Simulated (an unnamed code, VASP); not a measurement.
# PbS (Galena) in two plane-wave programs, part 2 of 2

One calculation is typed for both programs; each brings its own data sets. How far apart do they land? The structure shown is the end of the unnamed-code relaxation below.

VASP 6.6.1 and the unnamed code.

So far. Step 3 (VASP: single point, PBE, pair 1): The run ends at a pressure of 0.47 GPa.

**6. VASP: single point, PBE, pair 2 (continued)**

Level of this step: PBE; plane waves and PAW (S, Pb_d) (VASP).

Numbers of over 12 decimals in the logs are rounded to 6 here.

OUTCAR, selected parts (step 6):

```text
  Total       -0.2022645     -0.2022645     -0.2022645      0.0891988      0.0891988      0.0891988
  in kB       -5.9148712     -5.9148712     -5.9148712      2.6084630      2.6084630      2.6084630
  external PRESSURE =      -5.9148712 kB  Pullay stress =       0.0000000 kB

 POSITION                                       TOTAL-FORCE (eV/Angst)
 -----------------------------------------------------------------------------------
      2.97473      2.97473      2.97473        -0.000000     -0.000000     -0.000000
      0.00000      0.00000      0.00000         0.000000      0.000000      0.000000
 -----------------------------------------------------------------------------------
    total drift:                                0.000000     -0.000000     -0.000000

  FREE ENERGIE OF THE ION-ELECTRON SYSTEM (eV)
  ---------------------------------------------------
  free  energy   TOTEN  =        -8.7667110737 eV

  energy  without entropy=       -8.7667110737  energy(sigma->0) =       -8.76671107

[... 1 part as in an earlier step ...]

[... 2 further parts left out ...]
[key lines of the parts left out:]
E-fermi :   5.3757
```

The run ends at a pressure of -0.59 GPa.

**7. Side by side**

The two programs side by side:

| quantity | unnamed code | VASP | difference |
| --- | --- | --- | --- |
| pressure (GPa) | -0.52 | -0.59 | +0.07 |
| gap on the k mesh (eV) | 0.413 | 0.412 | +0.001 |

A gap on the mesh is an upper bound, since the band edges may lie between its points; neither run holds spin-orbit coupling, which can move the band edges of a compound of Pb.

**8. The unnamed code: relaxation, PBE**

This run makes the geometry at which the two programs are then compared. The cell compared in this pair holds 55.31 Å³, against 54.79 Å³ for the pair before.

The structure compared here is the end of the unnamed-code relaxation.

File input.yaml:

```yaml
crystal:
  lattice:
    - [-0.0599513906, 3.0047084367, 3.0047084367]
    - [3.0047084367, -0.0599513906, 3.0047084367]
    - [3.0047084367, 3.0047084367, -0.0599513906]
  atoms:
    - { symbol: S, position: [0.5, 0.5, 0.5] }
    - { symbol: Pb, position: [0.0, 0.0, 0.0] }
  conventional_axes: [[-1, 1, 0], [0, -1, 1], [1, 1, 1]]
kpoints:
  mp_grid: { grid: [16, 16, 16] }
hamiltonian:
  xc: pbe
  pseudopotentials: { kind: paw, paw: { folder: soft_1 } }
scf:
  occupations: { method: gaussian, width: 0.02 }
output:
  forces: true
  stress: true
  eigenvalues: true
relax:
  adjacent_minimum: "off"
  f_tol: 0.001
  max_steps: 60
  cell: { stress_tol: 0.01, fix: [a, b, gamma] }
```

Launch:

```
dft run input.yaml --threads 4 --pin off --max-ram 10240MiB --backend cpu --events-out ev --progress --plain --runs-dir out
```

Log:

```text
[...]
Crystal: 2 atoms, lattice volume = 55.878 Å³
Basis set: ecut = 420 eV, 1085 PW (Γ), exchange–correlation on 60×60×60 points (8 copies of the dense FFT grid, shifted against one another)
Bands: 14, of which v1, the nominal top of the filled ones, is band 10 counted from 1 (9 counted from 0)
Symmetry: 12 space group operations
[...]
k-points: 417 of 4096
[...]
k-point 416: bands = [... 6 lower, -0.7268, 6.0371, 6.0371, 7.4624, 7.9835, 9.5348, 9.5348, 16.2892]
--- Relaxed structure (3 steps of the walk, 3 accepted, 1 SCFs on fresh bases) ---
[...]
cell:  # Å, volume = 55.3133 Å³
    - [-0.080001, 2.984659, 2.984659]
    - [2.984659, -0.080001, 2.984659]
    - [2.984659, 2.984659, -0.080001]
  atoms:
    - { symbol: S, position: [0.5, 0.5, 0.500000] }
    - { symbol: Pb, position: [0, 0, 0] }
[key lines of the parts left out:]
SCF converged after 9 iterations
Free energy (F): -12811.979947 eV
Fermi energy:    7.818783 eV
P = ⅓ Tr σ = -1.0166 GPa (-10.166 kbar)
```

It took 24 s on 4 threads of Arm Neoverse V1, shared host; peak memory 0.61 GiB.

**9. VASP: single point, PBE, pair 3**

The same cell, functional, mesh and smearing now go to VASP, with its own data sets.

File INCAR:

```
SYSTEM = PbS
PREC = Accurate
ENCUT = 500
EDIFF = 1E-06
NELM = 120
ISMEAR = 0
SIGMA = 0.02
LREAL = .FALSE.
ALGO = Normal
GGA = PE
NBANDS = 16
LORBIT = 11
LWAVE = .FALSE.
LCHARG = .FALSE.
ISIF = 2
LASPH = .TRUE.
GGA_COMPAT = .FALSE.
EFERMI = MIDGAP
KPAR = 2
```

File POSCAR:

```
PbS
1.0
   -0.0800009992      2.9846588281      2.9846588281
    2.9846588281     -0.0800009992      2.9846588281
    2.9846588281      2.9846588281     -0.0800009992
S Pb
1 1
Direct
    0.5000000000      0.5000000000      0.5000000000
    0.0000000000      0.0000000000      0.0000000000
```

File KPOINTS:

```
Automatic mesh
0
Gamma
16 16 16
0 0 0
```

The projector-augmented-wave data sets are S and Pb_d (PBE family, release 64).

Launch:

```
mpirun -np 2 vasp_std
```

Log:

```text
[... set-up lines as in an earlier step ...]
 entering main loop
       N       E                     dE             d eps       ncg     rms          rms(c)
DAV:   1     0.154495504558E+03    0.15450E+03   -0.95257E+03 13400   0.126E+03
DAV:   2     0.215114908798E+01   -0.15234E+03   -0.14757E+03 14704   0.321E+02
DAV:   3    -0.903407565804E+01   -0.11185E+02   -0.11100E+02 17448   0.896E+01
DAV:   4    -0.928858040665E+01   -0.25450E+00   -0.25441E+00 16888   0.162E+01
[...]
DAV:  11    -0.875886411063E+01   -0.98494E-06   -0.57553E-05 19000   0.874E-02    0.152E-02
DAV:  12    -0.875886535369E+01   -0.12431E-05   -0.38626E-06 17400   0.197E-02    0.506E-03
DAV:  13    -0.875886527421E+01    0.79479E-07   -0.18921E-07 12224   0.484E-03
   1 F= -.87588653E+01 E0= -.87588653E+01  d E =-.418782E-34
```

From OUTCAR (step 9):

```text
  Total       -0.3753131     -0.3753131     -0.3753131      0.1756507      0.1756507      0.1756507
  in kB      -10.8711349    -10.8711349    -10.8711349      5.0878114      5.0878114      5.0878114
  external PRESSURE =     -10.8711349 kB  Pullay stress =       0.0000000 kB

 POSITION                                       TOTAL-FORCE (eV/Angst)
 -----------------------------------------------------------------------------------
      2.94466      2.94466      2.94466        -0.000000     -0.000000     -0.000000
      0.00000      0.00000      0.00000         0.000000      0.000000      0.000000
 -----------------------------------------------------------------------------------
    total drift:                                0.000000     -0.000000     -0.000000

  FREE ENERGIE OF THE ION-ELECTRON SYSTEM (eV)
  ---------------------------------------------------
  free  energy   TOTEN  =        -8.7588652742 eV

  energy  without entropy=       -8.7588652742  energy(sigma->0) =       -8.75886527

[... 1 part as in an earlier step ...]

[... 2 further parts left out ...]
[key lines of the parts left out:]
E-fermi :   5.2281
```

The run ends at a pressure of -1.09 GPa.

**10. Differences**

Both answers:

| quantity | unnamed code | VASP | difference |
| --- | --- | --- | --- |
| pressure (GPa) | -1.02 | -1.09 | +0.07 |
| gap on the k mesh (eV) | 0.331 | 0.329 | +0.002 |

A gap on the mesh is an upper bound, since the band edges may lie between its points; neither run holds spin-orbit coupling, which can move the band edges of a compound of Pb.

**11. Summary of results**

```json
{
 "difference in gap on the k mesh (single point, PBE, pair 1)": "0.0015 eV",
 "difference in gap on the k mesh (single point, PBE, pair 2)": "0.0015 eV",
 "difference in gap on the k mesh (single point, PBE, pair 3)": "0.0016 eV"
}
```

**Reading.** The difference in gap on the k mesh is 0.0016 eV (single point, PBE, pair 3), within the 0.08 eV picked in this series as the mark of a large difference. 3 further pairs of this series are not shown here. How closely two codes agree says nothing of how well the functional describes the real material.

[Lines on the potential files, build, host, timing and source positions are cut from VASP's logs without a mark.]

[Logs are printed without paths, hosts, clocks, repeated set-up lines and the standing remarks that a program may print on its own settings, such as how far it seeks lower states.]

[Hosts, paths, dates, database ids (printed as entryN), source tags and the programs' standing remarks are cut or masked in the printed files.]

[VASP runs that did not converge can be left out without a line of their own.]
